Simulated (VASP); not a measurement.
A run of VASP 6.6.1 is set up as follows.

Contents of INCAR:

```
SYSTEM = CuPd
  AGGAC = 1.0
  AGGAX = 1.0
  ALDAC = 0.0
  ALDAX = 1.0
  ALGO = Fast
  EDIFF = 1E-6
  ENCUT = 520
  GGA = B5
  ISIF = 2
  ISMEAR = 0
  LASPH = .TRUE.
  LCHARG = .FALSE.
  LREAL = .FALSE.
  LWAVE = .FALSE.
  NBANDS = 18
  NELM = 80
  PREC = Accurate
  SIGMA = 0.1
```

Contents of KPOINTS:

```
k-points
0
G
  6 3 2
  0 0 0
```

Contents of POSCAR:

```
CuPd
1.0
    2.9880000000      0.0000000000      0.0000000000
    0.0000000000      2.9880000000      0.0000000000
    0.0000000000      0.0000000000      2.9880000000
Cu Pd
1 1
Direct
    0.0000000000      0.0000000000      0.0000000000
    0.5000000000      0.5000000000      0.5000000000
```

Potentials or basis: VASP PAW PBE potentials, release 64 (Cu, Pd).

Launch:

```console
$ cat potpaw_PBE.64/Cu/POTCAR potpaw_PBE.64/Pd/POTCAR > POTCAR
$ mpirun -np 1 vasp_std > vasp.out
```

Task: Estimate the band gap on the k mesh.

Result: None (metal or under the smearing width).

Task: Estimate the pressure.

Result: 20.0 GPa.

Caveat: the k mesh is coarse (spacing up to 1.05 Å⁻¹), so the values aren't converged; so large a pressure means that the cell lies far from this level's equilibrium, or that cutoff or potentials fall short; the potentials were made for another functional, which shifts forces and pressure.

Timing: the BLYP single point behind this (2 atoms in its input) needed 17 s of wall time on one MPI rank of AMD EPYC 9R45 (Zen 5). The host was shared, so the time is rough.
